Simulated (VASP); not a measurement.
# InAg3 (Pm-3m) in VASP: further runs

One crystal, InAg3, is run at these levels: PBEsol; tasks: single point.

Everything below comes from runs of VASP 6.6.1. Logs are shortened: lines on timing, memory, paths and dates and some standing lists are left out, and cuts for length are marked.

### 1 The structure

It takes space group Pm-3m (No. 221, cubic). Conventional cell: a = 4.199 Å, b = 4.199 Å, c = 4.199 Å, α = 90.00°, β = 90.00°, γ = 90.00°. Around In (site symmetry m-3m) lie 12 Ag at 2.97 Å. Around Ag (site symmetry 4/mmm) lie 4 In at 2.97 Å and 8 Ag at 2.97 Å.

### 2 Single point, PBEsol

Contents of INCAR:

```
PREC = Accurate ; ENCUT = 520
EDIFF = 1E-7 ; ISMEAR = 0
SIGMA = 0.15 ; LREAL = F
LASPH = T ; NELM = 100
ALGO = Normal ; ISIF = 2
LWAVE = F ; LCHARG = F
GGA = PS ; NBANDS = 31
```

Contents of KPOINTS:

```
Automatic mesh
0
Gamma
  6 6 6
```

Contents of POSCAR:

```
InAg3
1.0
    4.1985325694      0.0000000000      0.0000000000
    0.0000000000      4.1985325694      0.0000000000
    0.0000000000      0.0000000000      4.1985325694
In Ag
1 3
Direct
    0.0000000000      0.0000000000      0.0000000000
    0.0000000000      0.5000000000      0.5000000000
    0.5000000000      0.0000000000      0.5000000000
    0.5000000000      0.5000000000      0.0000000000
```

Potentials or basis: VASP PAW PBE potentials, release 64 (In_d, Ag).

The run is started by

```
$ cat potpaw_PBE.64/In_d/POTCAR potpaw_PBE.64/Ag/POTCAR > POTCAR
$ mpirun -np 1 vasp_std > vasp.out
```

OUTCAR:

```text
PREC = Accurate
   ENCUT = 520
   EDIFF = 1E-7
   ISMEAR = 0
   LREAL = F
   LASPH = T
   NELM = 100
   ISIF = 2
   GGA = PS

 ion  position               nearest neighbor table
   1  0.000  0.000  0.000-   2 2.97   3 2.97   4 2.97   2 2.97   3 2.97   2 2.97   4 2.97   2 2.97
                             3 2.97   4 2.97   3 2.97   4 2.97
   2  0.000  0.500  0.500-   1 2.97   3 2.97   4 2.97   1 2.97   4 2.97   1 2.97   3 2.97   1 2.97
                             3 2.97   4 2.97   4 2.97   3 2.97
   3  0.500  0.000  0.500-   1 2.97   2 2.97   4 2.97   1 2.97   4 2.97   2 2.97   4 2.97   4 2.97
                             1 2.97   2 2.97   1 2.97   2 2.97
   4  0.500  0.500  0.000-   1 2.97   2 2.97   3 2.97   2 2.97   3 2.97   1 2.97   3 2.97   3 2.97
                             1 2.97   2 2.97   2 2.97   1 2.97

  LATTYP: Found a simple cubic cell.
 ALAT       =     4.1985325694

  Lattice vectors:

 A1 = (   4.1985325694,   0.0000000000,   0.0000000000)
 A2 = (   0.0000000000,   4.1985325694,   0.0000000000)
 A3 = (   0.0000000000,   0.0000000000,   4.1985325694)

Analysis of symmetry for initial positions (statically):
=====================================================================
 Subroutine PRICEL returns:
 Original cell was already a primitive cell.

 Routine SETGRP: Setting up the symmetry group for a
 simple cubic supercell.

 Subroutine GETGRP returns: Found 48 space group operations
 (whereof 48 operations were pure point group operations)
 out of a pool of 48 trial point group operations.

The static configuration has the point symmetry O_h .

Analysis of symmetry for dynamics (positions and initial velocities):
=====================================================================
 Subroutine PRICEL returns:
 Original cell was already a primitive cell.

 Routine SETGRP: Setting up the symmetry group for a
 simple cubic supercell.

 Subroutine GETGRP returns: Found 48 space group operations
 (whereof 48 operations were pure point group operations)
 out of a pool of 48 trial point group operations.

The dynamic configuration has the point symmetry O_h .

 Subroutine INISYM returns: Found 48 space group operations
 (whereof 48 operations are pure point group operations),
 and found     1 'primitive' translations

----------------------------------------------------------------------------------------

                                     Primitive cell

  volume of cell :      74.0104

  direct lattice vectors                    reciprocal lattice vectors
     4.198532569  0.000000000  0.000000000     0.238178455  0.000000000  0.000000000
     0.000000000  4.198532569  0.000000000     0.000000000  0.238178455  0.000000000
     0.000000000  0.000000000  4.198532569     0.000000000  0.000000000  0.238178455

  length of vectors
     4.198532569  4.198532569  4.198532569     0.238178455  0.238178455  0.238178455

  position of ions in fractional coordinates (direct lattice)
     0.000000000  0.000000000  0.000000000
     0.000000000  0.500000000  0.500000000
     0.500000000  0.000000000  0.500000000
     0.500000000  0.500000000  0.000000000

  ion indices of the primitive-cell ions
   primitive index   ion index
                 1           1
                 2           2
                 3           3
                 4           4

----------------------------------------------------------------------------------------

 KPOINTS: Automatic mesh

Automatic generation of k-mesh.
 Grid dimensions read from file:
 generate k-points for:    6    6    6

 Generating k-lattice:

  Cartesian coordinates                     Fractional coordinates (reciprocal lattice)
     0.039696409  0.000000000  0.000000000     0.166666667  0.000000000  0.000000000
     0.000000000  0.039696409  0.000000000     0.000000000  0.166666667  0.000000000
     0.000000000  0.000000000  0.039696409     0.000000000  0.000000000  0.166666667

  Length of vectors
     0.039696409  0.039696409  0.039696409

  Shift w.r.t. Gamma in fractional coordinates (k-lattice)
     0.000000000  0.000000000  0.000000000

 Subroutine IBZKPT returns following result:
 ===========================================

 Found     20 irreducible k-points:

 Following reciprocal coordinates:
            Coordinates               Weight
  0.000000  0.000000  0.000000      1.000000
  0.166667  0.000000  0.000000      6.000000
  0.333333  0.000000  0.000000      6.000000
  0.500000  0.000000  0.000000      3.000000
  0.166667  0.166667  0.000000     12.000000
  0.333333  0.166667  0.000000     24.000000
[... 12 lines left out ...]
  0.500000  0.500000  0.333333      6.000000
  0.500000  0.500000  0.500000      1.000000
   k-points           NKPTS =     20   k-points in BZ     NKDIM =     20   number of bands    NBANDS=     31
   number of dos      NEDOS =    301   number of ions     NIONS =      4
   total plane-waves  NPLWV =  32768
   dimension x,y,z NGX =    32 NGY =   32 NGZ =   32
   dimension x,y,z NGXF=    64 NGYF=   64 NGZF=   64
   ions per type =               1   3
   NGX,Y,Z   is equivalent  to a cutoff of  12.67, 12.67, 12.67 a.u.
   NGXF,Y,Z  is equivalent  to a cutoff of  25.34, 25.34, 25.34 a.u.
 SYSTEM =  unknown system
   PREC   = accura    normal or accurate (medium, high low for compatibility)
   ISTART =      0    job   : 0-new  1-cont  2-samecut
   ICHARG =      2    charge: 1-file 2-atom 10-const
   ISPIN  =      1    spin polarized calculation?
   LNONCOLLINEAR =      F non collinear calculations
   LSORBIT =      F    spin-orbit coupling
   LASPH  =      T    aspherical Exc in radial PAW
   ENCUT  =  520.0 eV  38.22 Ry    6.18 a.u.   7.81  7.81  7.81*2*pi/ulx,y,z
   NELM   =    100;   NELMIN=  2; NELMDL= -5     # of ELM steps
   EDIFF  = 0.1E-06   stopping-criterion for ELM
   LREAL  =      F    real-space projection
   EDIFFG = 0.1E-05   stopping-criterion for IOM
   NSW    =      0    number of steps for IOM
   IBRION =     -1    ionic relax: 0-MD 1-quasi-New 2-CG
   NFREE  =      0    steps in history (QN), initial steepest desc. (CG)
   ISIF   =      2    stress and relaxation
   ISYM   =      2    0-nonsym 1-usesym 2-fastsym
   POTIM  = 0.5000    time-step for ionic-motion
   TEBEG  =    0.0;   TEEND  =   0.0 temperature during run
   PSTRESS=    0.0 pullay stress
   NELECT =      46.0000    total number of electrons
   NUPDOWN=      -1.0000    fix difference up-down
   EMIN   =  10.00;   EMAX   =-10.00  energy-range for DOS
   EFERMI =   0.00;   METHOD = LEGACY
   ISMEAR =     0;   SIGMA  =   0.15  broadening in eV -4-tet -1-fermi 0-gaus
   EFERMI_NEDOS =   21; number of points for ismear=-14 and -15
   IALGO  =     38    algorithm
   IMIX   =      4    mixing-type and parameters
     AMIX     =   0.40;   BMIX     =  1.00
     AMIX_MAG =   1.60;   BMIX_MAG =  1.00
  volume/ion in A,a.u.               =      18.50       124.86
  Fermi-wavevector in a.u.,A,eV,Ry     =   1.397108  2.640151 26.557350  1.951910
  Thomas-Fermi vector in A             =   2.520396
   LORBIT       =      0    0 simple, 1 ext, 2 COOP (PROOUT), +10 PAW based schemes
   GGA     = PS    functional components
   LHFCALC =     F    Hartree Fock is set to
   AEXX    =    0.0000 exact exchange contribution
   IVDW    =     0    specifies the selected vdW correction
   LEPSILON=     F    determine dielectric tensor
   LRPA    =     F    only Hartree local field effects (RPA)
 non-spin polarized calculation
 Gauss-broadening in eV      SIGMA  =   0.15
  energy-cutoff  :      520.00
  volume of cell :       74.01
 maximum number of plane-waves:      2011
 NGX is ok and might be reduce to    32
   NGX = 15   NGY = 15   NGZ = 15

 number of electron      46.0000043 magnetization

 Free energy of the ion-electron system (eV)
  ---------------------------------------------------
  ext. energy  EPLUGINS =         0.00000000
  ---------------------------------------------------
  free energy    TOTEN  =       -13.11049241 eV

  energy without entropy =      -13.09619002  energy(sigma->0) =      -13.10334122

 E-fermi :   8.6222     XC(G=0): -12.0146

 val. band max:        8.4977124166   @ k =   0.5000   0.3333   0.1667
 cond. band min:       8.6700367160   @ k =   0.3333   0.1667   0.0000
 fundamental gap:      0.1723242994
 Fermi energy:         8.6221793886

 k-point     1 :       0.0000    0.0000    0.0000
  band No.  band energies     occupation
      1      -6.0747      2.00000
      2      -6.0747      2.00000
      3      -6.0427      2.00000
      4      -6.0427      2.00000
      5      -6.0427      2.00000
      6      -0.5447      2.00000
[... 23 lines left out ...]
     30      16.6018      0.00000
     31      17.7499      0.00000

 k-point     2 :       0.1667    0.0000    0.0000
  band No.  band energies     occupation
      1      -6.0694      2.00000
      2      -6.0568      2.00000
      3      -6.0412      2.00000
      4      -6.0389      2.00000
      5      -6.0389      2.00000
      6      -0.2904      2.00000
[... 23 lines left out ...]
     30      16.0728      0.00000
     31      16.7710      0.00000

 k-point     3 :       0.3333    0.0000    0.0000
  band No.  band energies     occupation
      1      -6.0588      2.00000
      2      -6.0382      2.00000
      3      -6.0313      2.00000
      4      -6.0313      2.00000
      5      -6.0207      2.00000
      6       0.4271      2.00000
[... 23 lines left out ...]
     30      15.2799      0.00000
     31      18.1353      0.00000

 k-point     4 :       0.5000    0.0000    0.0000
  band No.  band energies     occupation
      1      -6.0535      2.00000
      2      -6.0367      2.00000
      3      -6.0275      2.00000
      4      -6.0275      2.00000
      5      -6.0027      2.00000
      6       1.1534      2.00000
[... 499 lines left out ...]
     30      19.8104      0.00000
     31      20.8149      0.00000

 k-point    19 :       0.5000    0.5000    0.3333
  band No.  band energies     occupation
      1      -6.0722      2.00000
      2      -6.0618      2.00000
      3      -6.0618      2.00000
      4      -5.9856      2.00000
      5      -5.9695      2.00000
      6       1.1768      2.00000
[... 23 lines left out ...]
     30      21.6269      0.00000
     31      21.6270      0.00000

 k-point    20 :       0.5000    0.5000    0.5000
  band No.  band energies     occupation
      1      -6.0734      2.00000
      2      -6.0734      2.00000
      3      -6.0734      2.00000
      4      -5.9724      2.00000
      5      -5.9724      2.00000
      6       1.0538      2.00000
[... 23 lines left out ...]
     30      21.9130      0.00000
     31      21.9130      0.00000

------------------------ aborting loop because EDIFF is reached ----------------------------------------

  FORCE on cell =-STRESS in cart. coord.  units (eV):
  Direction    XX          YY          ZZ          XY          YZ          ZX
  --------------------------------------------------------------------------------------
  -------------------------------------------------------------------------------------
  Total       -1.9904144     -1.9904144     -1.9904144      0.0000000      0.0000000     -0.0000000
  in kB      -43.0885140    -43.0885140    -43.0885140      0.0000000      0.0000000     -0.0000000
  external PRESSURE =     -43.0885140 kB  Pullay stress =       0.0000000 kB

 VOLUME and BASIS-vectors are now :
 -----------------------------------------------------------------------------
  energy-cutoff  :      520.00
  volume of cell :       74.01
      direct lattice vectors                 reciprocal lattice vectors
     4.198532569  0.000000000  0.000000000     0.238178455  0.000000000  0.000000000
     0.000000000  4.198532569  0.000000000     0.000000000  0.238178455  0.000000000
     0.000000000  0.000000000  4.198532569     0.000000000  0.000000000  0.238178455

 POSITION                                       TOTAL-FORCE (eV/Angst)
 -----------------------------------------------------------------------------------
      0.00000      0.00000      0.00000         0.000000      0.000000      0.000000
      0.00000      2.09927      2.09927         0.000000      0.000000      0.000000
      2.09927      0.00000      2.09927         0.000000      0.000000      0.000000
      2.09927      2.09927      0.00000         0.000000      0.000000      0.000000
 -----------------------------------------------------------------------------------
    total drift:                                0.000000     -0.000000     -0.000000

  FREE ENERGIE OF THE ION-ELECTRON SYSTEM (eV)
  ---------------------------------------------------
  free  energy   TOTEN  =       -13.1104924121 eV

  energy  without entropy=      -13.0961900231  energy(sigma->0) =      -13.10334122
```

It took 25 s on 1 thread of Intel Xeon Platinum 8559C (Emerald Rapids), shared host; peak memory 0.19 GiB.

What came out:

| Quantity | Value |
| --- | --- |
| Free energy | -13.1105 eV |
| Pressure | -4.3 GPa |
| Band gap on the k mesh | none (metal or under the smearing width) |

Caveat: the PAW data sets were made with another functional, which shifts forces and pressure a little.

### 3 Single point, PBEsol

This run uses another cell than the first one, of 19.04 Å³/atom, 1.029 times its volume.

Contents of INCAR:

```
  PREC = Accurate
  ENCUT = 520
  EDIFF = 1E-7
  ISMEAR = 0
  SIGMA = 0.15
  LREAL = F
  LASPH = T
  NELM = 100
  ALGO = Normal
  ISIF = 2
  LWAVE = F
  LCHARG = F
  GGA = PS
  NBANDS = 31
```

Contents of KPOINTS:

```
regular mesh
0
Gamma
  6 6 6
```

Contents of POSCAR:

```
InAg3
1.0
    4.2385210006      0.0000000000      0.0000000000
    0.0000000000      4.2385210006      0.0000000000
    0.0000000000      0.0000000000      4.2385210006
In Ag
1 3
Direct
    0.0000000000      0.0000000000      0.0000000000
    0.0000000000      0.5000000000      0.5000000000
    0.5000000000      0.0000000000      0.5000000000
    0.5000000000      0.5000000000      0.0000000000
```

Potentials or basis: VASP PAW PBE potentials, release 64 (In_d, Ag).

The run is started by

```
$ cat potpaw_PBE.64/In_d/POTCAR potpaw_PBE.64/Ag/POTCAR > POTCAR
$ mpirun -np 1 vasp_std > vasp.out
```

Wall time 32 s (1 thread of Intel Xeon Platinum 8559C (Emerald Rapids), shared host); peak memory 0.19 GiB.

Results (log left out):

- Free energy: -13.0397 eV
- Pressure: -6.4 GPa
- Band gap on the k mesh: none (metal or under the smearing width)

Levels at points of the mesh, in eV from the Fermi level:
| k point | band 21 | band 22 | band 23 | band 24 | band 25 | band 26 |
| --- | --- | --- | --- | --- | --- | --- |
| (0.00, 0.00, 0.00) | -3.22 | -0.13 | -0.13 | -0.13 | 2.59 | 4.42 |
| (0.50, 0.00, 0.00) | -3.75 | -3.22 | 3.05 | 3.09 | 3.09 | 4.18 |
| (0.50, 0.50, 0.00) | -3.10 | -2.41 | -1.69 | -1.69 | 5.23 | 5.29 |
| (0.50, 0.50, 0.50) | -2.12 | -2.12 | -2.12 | -0.68 | -0.60 | 1.73 |

Caveat: the PAW data sets were made with another functional, which shifts forces and pressure a little.
